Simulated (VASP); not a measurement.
# YZr (P4/mmm) in VASP: single point with PBEsol

Aim: the single point of YZr with PBEsol.

All numbers are computed with VASP 6.6.1; they aren't measurements. Logs are shortened: lines on timing, memory, paths and dates and some standing lists are left out, and cuts for length are marked.

### 1 The cell of the first run

It takes space group P4/mmm (No. 123, tetragonal). Conventional cell: a = 3.438 Å, b = 3.438 Å, c = 4.830 Å, α = 90.00°, β = 90.00°, γ = 90.00°. Within 4.5 Å of Zr (site symmetry 4/mmm) lie 8 Y at 3.43 Å and 4 Zr at 3.44 Å. Y (site symmetry 4/mmm) has 8 Zr at 3.43 Å and 4 Y at 3.44 Å within 4.5 Å.

### 2 Single point, PBEsol

File INCAR:

```
SYSTEM = YZr
  ALGO = Normal
  EDIFF = 1E-6
  ENCUT = 520
  GGA = PS
  ISIF = 2
  ISMEAR = 0
  LASPH = .True.
  LCHARG = .False.
  LREAL = .False.
  LWAVE = .False.
  NBANDS = 18
  NELM = 100
  PREC = Accurate
  SIGMA = 0.1
```

File KPOINTS:

```
k-points
0
Gamma
  6 6 4
  0 0 0
```

File POSCAR:

```
YZr
1.0
    3.4381840684      0.0000000000      0.0000000000
    0.0000000000      3.4381840684      0.0000000000
    0.0000000000      0.0000000000      4.8301710072
Zr Y
1 1
Direct
    0.0000000000      0.0000000000      0.0000000000
    0.5000000000      0.5000000000      0.5000000000
```

Potentials or basis: VASP PAW PBE potentials, release 64 (Zr_sv, Y_sv).

The run is started by

```sh
cat potpaw_PBE.64/Zr_sv/POTCAR potpaw_PBE.64/Y_sv/POTCAR > POTCAR
mpirun -np 1 vasp_std > vasp.out
```

OUTCAR:

```text
SYSTEM = YZr
   EDIFF = 1E-6
   ENCUT = 520
   GGA = PS
   ISIF = 2
   ISMEAR = 0
   LASPH = .True.
   LREAL = .False.
   NELM = 100
   PREC = Accurate

 ion  position               nearest neighbor table
   1  0.000  0.000  0.000-   2 3.43   2 3.43   2 3.43   2 3.43   2 3.43   2 3.43   2 3.43   2 3.43

   2  0.500  0.500  0.500-   1 3.43   1 3.43   1 3.43   1 3.43   1 3.43   1 3.43   1 3.43   1 3.43

  LATTYP: Found a simple tetragonal cell.
 ALAT       =     3.4381840684
 C/A-ratio  =     1.4048610869

  Lattice vectors:

 A1 = (   3.4381840684,   0.0000000000,   0.0000000000)
 A2 = (   0.0000000000,   3.4381840684,   0.0000000000)
 A3 = (   0.0000000000,   0.0000000000,   4.8301710072)

Analysis of symmetry for initial positions (statically):
=====================================================================
 Subroutine PRICEL returns:
 Original cell was already a primitive cell.

 Routine SETGRP: Setting up the symmetry group for a
 simple tetragonal supercell.

 Subroutine GETGRP returns: Found 16 space group operations
 (whereof 16 operations were pure point group operations)
 out of a pool of 16 trial point group operations.

The static configuration has the point symmetry D_4h.

Analysis of symmetry for dynamics (positions and initial velocities):
=====================================================================
 Subroutine PRICEL returns:
 Original cell was already a primitive cell.

 Routine SETGRP: Setting up the symmetry group for a
 simple tetragonal supercell.

 Subroutine GETGRP returns: Found 16 space group operations
 (whereof 16 operations were pure point group operations)
 out of a pool of 16 trial point group operations.

The dynamic configuration has the point symmetry D_4h.

 Subroutine INISYM returns: Found 16 space group operations
 (whereof 16 operations are pure point group operations),
 and found     1 'primitive' translations

----------------------------------------------------------------------------------------

                                     Primitive cell

  volume of cell :      57.0980

  direct lattice vectors                    reciprocal lattice vectors
     3.438184068  0.000000000  0.000000000     0.290851211  0.000000000  0.000000000
     0.000000000  3.438184068  0.000000000     0.000000000  0.290851211  0.000000000
     0.000000000  0.000000000  4.830171007     0.000000000  0.000000000  0.207032007

  length of vectors
     3.438184068  3.438184068  4.830171007     0.290851211  0.290851211  0.207032007

  position of ions in fractional coordinates (direct lattice)
     0.000000000  0.000000000  0.000000000
     0.500000000  0.500000000  0.500000000

  ion indices of the primitive-cell ions
   primitive index   ion index
                 1           1
                 2           2

----------------------------------------------------------------------------------------

 KPOINTS: k-points

Automatic generation of k-mesh.
 Grid dimensions read from file:
 generate k-points for:    6    6    4

 Generating k-lattice:

  Cartesian coordinates                     Fractional coordinates (reciprocal lattice)
     0.048475202  0.000000000  0.000000000     0.166666667  0.000000000  0.000000000
     0.000000000  0.048475202  0.000000000     0.000000000  0.166666667  0.000000000
     0.000000000  0.000000000  0.051758002     0.000000000  0.000000000  0.250000000

  Length of vectors
     0.048475202  0.048475202  0.051758002

  Shift w.r.t. Gamma in fractional coordinates (k-lattice)
     0.000000000  0.000000000  0.000000000

 Subroutine IBZKPT returns following result:
 ===========================================

 Found     30 irreducible k-points:

 Following reciprocal coordinates:
            Coordinates               Weight
  0.000000  0.000000  0.000000      1.000000
  0.166667  0.000000  0.000000      4.000000
  0.333333  0.000000  0.000000      4.000000
  0.500000  0.000000  0.000000      2.000000
  0.166667  0.166667  0.000000      4.000000
  0.333333  0.166667  0.000000      8.000000
[... 16 lines left out ...]
  0.333333  0.000000  0.500000      4.000000
  0.500000  0.000000  0.500000      2.000000
 [... further k-points ...]
   k-points           NKPTS =     30   k-points in BZ     NKDIM =     30   number of bands    NBANDS=     18
   number of dos      NEDOS =    301   number of ions     NIONS =      2
   total plane-waves  NPLWV =  28224
   dimension x,y,z NGX =    28 NGY =   28 NGZ =   36
   dimension x,y,z NGXF=    56 NGYF=   56 NGZF=   72
   ions per type =               1   1
   NGX,Y,Z   is equivalent  to a cutoff of  13.54, 13.54, 12.39 a.u.
   NGXF,Y,Z  is equivalent  to a cutoff of  27.08, 27.08, 24.78 a.u.
 SYSTEM =  YZr
   PREC   = accura    normal or accurate (medium, high low for compatibility)
   ISTART =      0    job   : 0-new  1-cont  2-samecut
   ICHARG =      2    charge: 1-file 2-atom 10-const
   ISPIN  =      1    spin polarized calculation?
   LNONCOLLINEAR =      F non collinear calculations
   LSORBIT =      F    spin-orbit coupling
   LASPH  =      T    aspherical Exc in radial PAW
   ENCUT  =  520.0 eV  38.22 Ry    6.18 a.u.   6.39  6.39  8.98*2*pi/ulx,y,z
   NELM   =    100;   NELMIN=  2; NELMDL= -5     # of ELM steps
   EDIFF  = 0.1E-05   stopping-criterion for ELM
   LREAL  =      F    real-space projection
   EDIFFG = 0.1E-04   stopping-criterion for IOM
   NSW    =      0    number of steps for IOM
   IBRION =     -1    ionic relax: 0-MD 1-quasi-New 2-CG
   NFREE  =      0    steps in history (QN), initial steepest desc. (CG)
   ISIF   =      2    stress and relaxation
   ISYM   =      2    0-nonsym 1-usesym 2-fastsym
   POTIM  = 0.5000    time-step for ionic-motion
   TEBEG  =    0.0;   TEEND  =   0.0 temperature during run
   PSTRESS=    0.0 pullay stress
   NELECT =      23.0000    total number of electrons
   NUPDOWN=      -1.0000    fix difference up-down
   EMIN   =  10.00;   EMAX   =-10.00  energy-range for DOS
   EFERMI =   0.00;   METHOD = LEGACY
   ISMEAR =     0;   SIGMA  =   0.10  broadening in eV -4-tet -1-fermi 0-gaus
   EFERMI_NEDOS =   21; number of points for ismear=-14 and -15
   IALGO  =     38    algorithm
   IMIX   =      4    mixing-type and parameters
     AMIX     =   0.40;   BMIX     =  1.00
     AMIX_MAG =   1.60;   BMIX_MAG =  1.00
  volume/ion in A,a.u.               =      28.55       192.66
  Fermi-wavevector in a.u.,A,eV,Ry     =   1.209049  2.284771 19.888985  1.461799
  Thomas-Fermi vector in A             =   2.344638
   LORBIT       =      0    0 simple, 1 ext, 2 COOP (PROOUT), +10 PAW based schemes
   GGA     = PS    functional components
   LHFCALC =     F    Hartree Fock is set to
   AEXX    =    0.0000 exact exchange contribution
   IVDW    =     0    specifies the selected vdW correction
   LEPSILON=     F    determine dielectric tensor
   LRPA    =     F    only Hartree local field effects (RPA)
 non-spin polarized calculation
 Gauss-broadening in eV      SIGMA  =   0.10
  energy-cutoff  :      520.00
  volume of cell :       57.10
 maximum number of plane-waves:      1556
 NGX is ok and might be reduce to    28
   NGX = 13   NGY = 13   NGZ = 17

 number of electron      23.0000000 magnetization

 Free energy of the ion-electron system (eV)
  ---------------------------------------------------
  ext. energy  EPLUGINS =         0.00000000
  ---------------------------------------------------
  free energy    TOTEN  =       -15.53378583 eV

  energy without entropy =      -15.51749706  energy(sigma->0) =      -15.52564145

 E-fermi :   5.1731     XC(G=0): -10.1931

 val. band max:        5.1525250607   @ k =   0.5000   0.1667   0.5000
 cond. band min:       5.1965981504   @ k =   0.3333   0.1667   0.0000
 fundamental gap:      0.0440730897
 Fermi energy:         5.1730542213

 k-point     1 :       0.0000    0.0000    0.0000
  band No.  band energies     occupation
      1     -43.7120      2.00000
      2     -37.1111      2.00000
      3     -21.8053      2.00000
      4     -21.5882      2.00000
      5     -21.5882      2.00000
      6     -17.0932      2.00000
[... 10 lines left out ...]
     17       8.6678      0.00000
     18      10.5790      0.00000

 k-point     2 :       0.1667    0.0000    0.0000
  band No.  band energies     occupation
      1     -43.7071      2.00000
      2     -37.1019      2.00000
      3     -21.7949      2.00000
      4     -21.6541      2.00000
      5     -21.5820      2.00000
      6     -17.0872      2.00000
[... 10 lines left out ...]
     17       8.6917      0.00000
     18       9.5700      0.00000

 k-point     3 :       0.3333    0.0000    0.0000
  band No.  band energies     occupation
      1     -43.6973      2.00000
      2     -37.0836      2.00000
      3     -21.7835      2.00000
      4     -21.7741      2.00000
      5     -21.5697      2.00000
      6     -17.2919      2.00000
[... 10 lines left out ...]
     17       8.4099      0.00000
     18       9.4186      0.00000

 k-point     4 :       0.5000    0.0000    0.0000
  band No.  band energies     occupation
      1     -43.6924      2.00000
      2     -37.0743      2.00000
      3     -21.8470      2.00000
      4     -21.7636      2.00000
      5     -21.5635      2.00000
      6     -17.4046      2.00000
[... 375 lines left out ...]
      4     -21.6554      2.00000
      5     -21.5803      2.00000
      6     -17.1182      2.00000
[... 10 lines left out ...]
     17       8.4725      0.00000
     18       8.8012      0.00000

 k-point    23 :       0.3333    0.0000    0.5000
  band No.  band energies     occupation
      1     -43.6971      2.00000
      2     -37.0834      2.00000
      3     -21.7912      2.00000
      4     -21.7841      2.00000
      5     -21.5688      2.00000
      6     -17.2734      2.00000
[... 10 lines left out ...]
     17       9.3340      0.00000
     18       9.8656      0.00000

 k-point    24 :       0.5000    0.0000    0.5000
  band No.  band energies     occupation
      1     -43.6922      2.00000
      2     -37.0738      2.00000
      3     -21.8577      2.00000
      4     -21.7804      2.00000
      5     -21.5631      2.00000
      6     -17.3785      2.00000
[... 10 lines left out ...]
     17       9.5585      0.00000
     18      10.0752      0.00000

 [... further k-points ...]

------------------------ aborting loop because EDIFF is reached ----------------------------------------

  FORCE on cell =-STRESS in cart. coord.  units (eV):
  Direction    XX          YY          ZZ          XY          YZ          ZX
  --------------------------------------------------------------------------------------
  -------------------------------------------------------------------------------------
  Total       -2.1656874     -2.1656874     -1.9110772      0.0000000     -0.0000000     -0.0000000
  in kB      -60.7694919    -60.7694919    -53.6250936      0.0000000     -0.0000000     -0.0000000
  external PRESSURE =     -58.3880258 kB  Pullay stress =       0.0000000 kB

 VOLUME and BASIS-vectors are now :
 -----------------------------------------------------------------------------
  energy-cutoff  :      520.00
  volume of cell :       57.10
      direct lattice vectors                 reciprocal lattice vectors
     3.438184068  0.000000000  0.000000000     0.290851211  0.000000000  0.000000000
     0.000000000  3.438184068  0.000000000     0.000000000  0.290851211  0.000000000
     0.000000000  0.000000000  4.830171007     0.000000000  0.000000000  0.207032007

 POSITION                                       TOTAL-FORCE (eV/Angst)
 -----------------------------------------------------------------------------------
      0.00000      0.00000      0.00000         0.000000      0.000000      0.000000
      1.71909      1.71909      2.41509         0.000000      0.000000      0.000000
 -----------------------------------------------------------------------------------
    total drift:                               -0.000000      0.000000      0.000000

  FREE ENERGIE OF THE ION-ELECTRON SYSTEM (eV)
  ---------------------------------------------------
  free  energy   TOTEN  =       -15.5337858347 eV

  energy  without entropy=      -15.5174970639  energy(sigma->0) =      -15.52564145
```

Wall time 13 s (1 thread of Intel Xeon 6975P-C (Granite Rapids), shared host); peak memory 0.2 GiB.

What came out:

| Item | Value |
| --- | --- |
| Free energy | -15.5338 eV |
| Pressure | -5.8 GPa |
| Band gap on the k mesh | zero (an odd number of electrons rules out a gap without spin polarisation) |

Stress tensor (GPa, compression positive):
```
-6.08  0.00  0.00
 0.00 -6.08  0.00
 0.00  0.00 -5.36
```

Caveat: the cell stands under tension; the PAW data sets were made with another functional, which shifts forces and pressure a little.
